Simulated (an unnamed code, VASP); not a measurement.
# Cross-check of LiBH4 between VASP and the unnamed code

One calculation is typed for both programs; each brings its own data sets. How far apart do they land? The cell is taken from a series of runs on this material, whose earlier steps may have relaxed, scaled, displaced or heated it; both programs get it as it stands.

Main program and level: unnamed code; plane waves, with VASP 6.6.1 beside it; PBE0.

### 1. Set-up

The structure is orthorhombic, space group Ama2 (No. 40). The conventional cell has a = 6.395 Å, b = 5.632 Å, c = 5.579 Å, α = 90.00°, β = 90.00°, γ = 90.00°. Nearest to Li lie 8 H at 2.04 to 2.24 Å and 4 B at 2.52 to 2.58 Å. Nearest to B lie 4 H at 1.22 to 1.23 Å and 4 Li at 2.52 to 2.58 Å. Nearest to H lie 1 B at 1.23 Å and 3 H at 1.98 to 2.03 Å and 1 Li at 2.09 Å. Nearest to H lie 1 B at 1.22 Å. H has 1 B at 1.22 Å and 4 H at 1.92 to 2.06 Å and 2 Li at 2.04 Å nearest. Farther neighbours are not listed.

Structure file:

```xyz
12
Lattice="6.3952 0.0000 0.0000 0.0000 2.8158 2.7895 0.0000 -2.8158 2.7895" Properties=species:S:1:pos:R:3 pbc="T T T"
Li    3.1976    0.0000    0.0306
Li    0.0000    0.0000    0.0306
B     4.7964   -1.3136    4.1731
B     1.5988    1.3136    4.1731
H     3.8041    1.0253    1.9263
H     2.5911   -1.0253    1.9263
H     5.7887    1.0253    1.9263
H     0.6065   -1.0253    1.9263
H     4.7964   -0.0967    4.2182
H     1.5988    0.0967    4.2182
H     4.7964   -1.5615    2.9774
H     1.5988    1.5615    2.9774
```

### 2. VASP: single point, PBE0

A single point takes one fixed geometry, so differences don't come from the geometry; what else differs is listed under the comparison.

Lines of VASP's logs that name or quote its potential files are left out.

The run reads the wave functions of an earlier VASP run, which isn't shown here.

INCAR reads:

```
SYSTEM = LiBH4
PREC = Accurate
ENCUT = 650
EDIFF = 1E-06
NELM = 100
ISMEAR = 0
SIGMA = 0.01
LREAL = .FALSE.
ALGO = Normal
LHFCALC = .TRUE.
AEXX = 0.25
GGA = PE
LASPH = .TRUE.
NBANDS = 22
PRECFOCK = Fast
LORBIT = 11
LWAVE = .FALSE.
LCHARG = .FALSE.
KPAR = 4
NCORE = 2
ISIF = 2
```

POSCAR reads:

```
LiBH4
1.0
    6.3951670000      0.0000000000      0.0000000000
    0.0000000000      2.8158430000      2.7894960000
    0.0000000000     -2.8158430000      2.7894960000
Li B H
2 2 8
Direct
    0.5000000000      0.0054810000      0.0054810000
    0.0000000000      0.0054810000      0.0054810000
    0.7500000000      0.5147490000      0.9812640000
    0.2500000000      0.9812640000      0.5147490000
    0.5948360000      0.5273300000      0.1632250000
    0.4051640000      0.1632250000      0.5273300000
    0.9051640000      0.5273300000      0.1632250000
    0.0948360000      0.1632250000      0.5273300000
    0.7500000000      0.7389110000      0.7732450000
    0.2500000000      0.7732450000      0.7389110000
    0.7500000000      0.2564140000      0.8109460000
    0.2500000000      0.8109460000      0.2564140000
```

KPOINTS reads:

```
Automatic mesh
0
Gamma
2 4 4
0 0 0
```

The projector-augmented-wave data sets are Li_sv, B and H (PBE family, release 64).

On the command line:

```console
$ mpirun -np 8 vasp_std
```

Numbers of over 12 decimals in the logs are rounded to 6 here.

The log of the run:

```text
[banner, memory and clock lines left out]
running    8 mpi-ranks, on    1 nodes
 distrk:  each k-point on    2 cores,    4 groups
 distr:  one band on    2 cores,    1 groups

 POSCAR found type information on POSCAR LiB H
 POSCAR found :  3 types and      12 ions
 LDA part: xc-table for (Slater+PW92), standard interpolation
 found WAVECAR, reading the header
 POSCAR, INCAR and KPOINTS ok, starting setup
 FFT: planning ... GRIDC
 FFT: planning ... GRID_SOFT
 FFT: planning ... GRID
 reading WAVECAR
 the WAVECAR file was read successfully
 initial charge from wavefunction
 entering main loop
       N       E                     dE             d eps       ncg     rms          rms(c)
DAV:   1    -0.564748180068E+02   -0.56475E+02   -0.35265E-01   616   0.417E+00    0.377E-01
DAV:   2    -0.564794618831E+02   -0.46439E-02   -0.18858E-02   852   0.727E-01    0.250E-01
DAV:   3    -0.564791707992E+02    0.29108E-03   -0.16586E-03   958   0.248E-01    0.143E-01
DAV:   4    -0.564790301540E+02    0.14065E-03   -0.17269E-04   806   0.754E-02    0.817E-02
DAV:   5    -0.564789908315E+02    0.39322E-04   -0.57026E-05   888   0.374E-02    0.480E-02
DAV:   6    -0.564789806133E+02    0.10218E-04   -0.13073E-05  1050   0.197E-02    0.286E-02
DAV:   7    -0.564789789138E+02    0.16994E-05   -0.38172E-06   742   0.110E-02    0.172E-02
DAV:   8    -0.564789792013E+02   -0.28747E-06   -0.14320E-06   638   0.754E-03
   1 F= -.56478979E+02 E0= -.56478979E+02  d E =-.524704E-13
```

Parts of OUTCAR (step 2):

```text
ion  position               nearest neighbor table
   1  0.500  0.005  0.005-
   2  0.000  0.005  0.005-
   3  0.750  0.515  0.981-   9 1.22  11 1.22   5 1.23   7 1.23
   4  0.250  0.981  0.515-  10 1.22  12 1.22   6 1.23   8 1.23
   5  0.595  0.527  0.163-   3 1.23
   6  0.405  0.163  0.527-   4 1.23
   7  0.905  0.527  0.163-   3 1.23
   8  0.095  0.163  0.527-   4 1.23
   9  0.750  0.739  0.773-   3 1.22
  10  0.250  0.773  0.739-   4 1.22
  11  0.750  0.256  0.811-   3 1.22
  12  0.250  0.811  0.256-   4 1.22

  LATTYP: Found a base centered orthorhombic cell.
 ALAT       =     5.5789920000
 B/A-ratio  =     1.0094450754
 C/A-ratio  =     1.1462943485

 Subroutine GETGRP returns: Found  4 space group operations
 (whereof  2 operations were pure point group operations)

The static configuration has the point symmetry C_2 .
 The point group associated with its full space group is C_2v.

 Found     14 irreducible k-points:

   k-points           NKPTS =     14   k-points in BZ     NKDIM =     32   number of bands    NBANDS=     22

   dimension x,y,z NGX =    54 NGY =   36 NGZ =   36
   dimension x,y,z NGXF=   108 NGYF=   72 NGZF=   72

   ENCUT  =  650.0 eV  47.77 Ry    6.91 a.u.  13.29  8.24  8.24*2*pi/ulx,y,z

   NELECT =      20.0000    total number of electrons

 k-points in reciprocal lattice and weights: Automatic mesh
   0.00000000  0.00000000  0.00000000       0.031
   0.50000000  0.00000000  0.00000000       0.031
   0.00000000  0.25000000  0.00000000       0.125
   0.50000000  0.25000000  0.00000000       0.125
   0.00000000  0.50000000  0.00000000       0.062
   0.50000000  0.50000000  0.00000000       0.062
   0.00000000  0.25000000  0.25000000       0.062
   0.50000000  0.25000000  0.25000000       0.062
   0.00000000  0.50000000  0.25000000       0.125
[...]
0.00000000  0.50000000  0.50000000       0.031
   0.50000000  0.50000000  0.50000000       0.031

  exchange ACFDT corr.  =         0.00000000  see jH, gK, PRB 81, 115126

 average (electrostatic) potential at core
       1 -59.4797       2 -59.4797       3 -27.5172       4 -27.5172       5 -31.7998
       6 -31.7998       7 -31.7998       8 -31.7998       9 -31.8594      10 -31.8594
      11 -32.0003      12 -32.0003

 E-fermi :  -4.1623

 k-point     1 :       0.0000    0.0000    0.0000
  band No.  band energies     occupation
    ...
      6      -5.4837      2.00000
      7      -5.1078      2.00000
      8      -4.4651      2.00000
      9      -4.3779      2.00000
     10      -4.2952      2.00000
     11       4.1048      0.00000
     12       5.1881      0.00000
     13       6.4748      0.00000
     14       6.7339      0.00000
     15       7.0740      0.00000
    ...

 k-point     2 :       0.5000    0.0000    0.0000
  band No.  band energies     occupation
    ...
      6      -5.5457      2.00000
      7      -5.1386      2.00000
      8      -5.1386      2.00000
      9      -4.5038      2.00000
     10      -4.5038      2.00000
     11       4.9955      0.00000
     12       4.9955      0.00000
     13       6.9495      0.00000
     14       6.9495      0.00000
     15       7.6818      0.00000
    ...

 k-point     3 :       0.0000    0.2500    0.0000
  band No.  band energies     occupation
    ...
      6      -6.3409      2.00000
      7      -5.4150      2.00000
      8      -4.7477      2.00000
      9      -4.7285      2.00000
     10      -4.2106      2.00000
     11       4.7382      0.00000
     12       5.9390      0.00000
     13       6.4043      0.00000
     14       7.1251      0.00000
     15       7.4381      0.00000
    ...

  Total       -0.8306062     -0.1832780     -0.3755152      0.0000000      0.0000000      0.0000000
  in kB      -13.2461513     -2.9228385     -5.9885543      0.0000000      0.0000000      0.0000000
  external PRESSURE =      -7.3858480 kB  Pullay stress =       0.0000000 kB

  energy-cutoff  :      650.00
  volume of cell :      100.47
      direct lattice vectors                 reciprocal lattice vectors
     6.395167000  0.000000000  0.000000000     0.156368082  0.000000000  0.000000000
     0.000000000  2.815843000  2.789496000     0.000000000  0.177566718  0.179243849
     0.000000000 -2.815843000  2.789496000     0.000000000 -0.177566718  0.179243849

 POSITION                                       TOTAL-FORCE (eV/Angst)
 -----------------------------------------------------------------------------------
      3.19758      0.00000      0.03058         0.000000      0.000000     -0.081816
      0.00000      0.00000      0.03058         0.000000      0.000000     -0.081816
      4.79638     -1.31363      4.17312        -0.000000     -0.070834      0.010698
      1.59879      1.31363      4.17312         0.000000      0.070834      0.010698
      3.80408      1.02526      1.92630         0.066477      0.055381     -0.045762
      2.59109     -1.02526      1.92630        -0.066477     -0.055381     -0.045762
      5.78867      1.02526      1.92630        -0.066477      0.055381     -0.045762
      0.60649     -1.02526      1.92630         0.066477     -0.055381     -0.045762
      4.79638     -0.09668      4.21815         0.000000     -0.056503      0.025927
      1.59879      0.09668      4.21815        -0.000000      0.056503      0.025927
      4.79638     -1.56148      2.97740         0.000000      0.007682      0.136714
      1.59879      1.56148      2.97740         0.000000     -0.007682      0.136714
 -----------------------------------------------------------------------------------
    total drift:                                0.000000      0.000002     -0.000280

  FREE ENERGIE OF THE ION-ELECTRON SYSTEM (eV)
  ---------------------------------------------------
  free  energy   TOTEN  =       -56.4789792013 eV

  energy  without entropy=      -56.4789792013  energy(sigma->0) =      -56.47897920

 total charge
# of ion       s       p       d       tot
------------------------------------------
    1        2.006   0.037   0.000   2.043
    2        2.006   0.037   0.000   2.043
    3        0.694   1.422   0.000   2.116
    4        0.694   1.422   0.000   2.116
    5        0.610   0.019   0.000   0.629
    6        0.610   0.019   0.000   0.629
    7        0.610   0.019   0.000   0.629
    8        0.610   0.019   0.000   0.629
    9        0.615   0.020   0.000   0.635
   10        0.615   0.020   0.000   0.635
   11        0.618   0.020   0.000   0.637
   12        0.618   0.020   0.000   0.637
--------------------------------------------------
tot         10.303   3.074   0.000  13.377

[... 3 further parts left out ...]
```

The run ends at a pressure of -0.74 GPa, with forces up to 0.14 eV/Å.

(Part 1 of 2 ends here.)

[Lines on the potential files, build, host, timing and source positions are cut from VASP's logs without a mark.]

[Logs are printed without paths, hosts, clocks, repeated set-up lines and the standing remarks that a program may print on its own settings, such as how far it seeks lower states.]

[Hosts, paths, dates, database ids (printed as entryN), source tags and the programs' standing remarks are cut or masked in the printed files.]

[VASP runs that did not converge can be left out without a line of their own.]
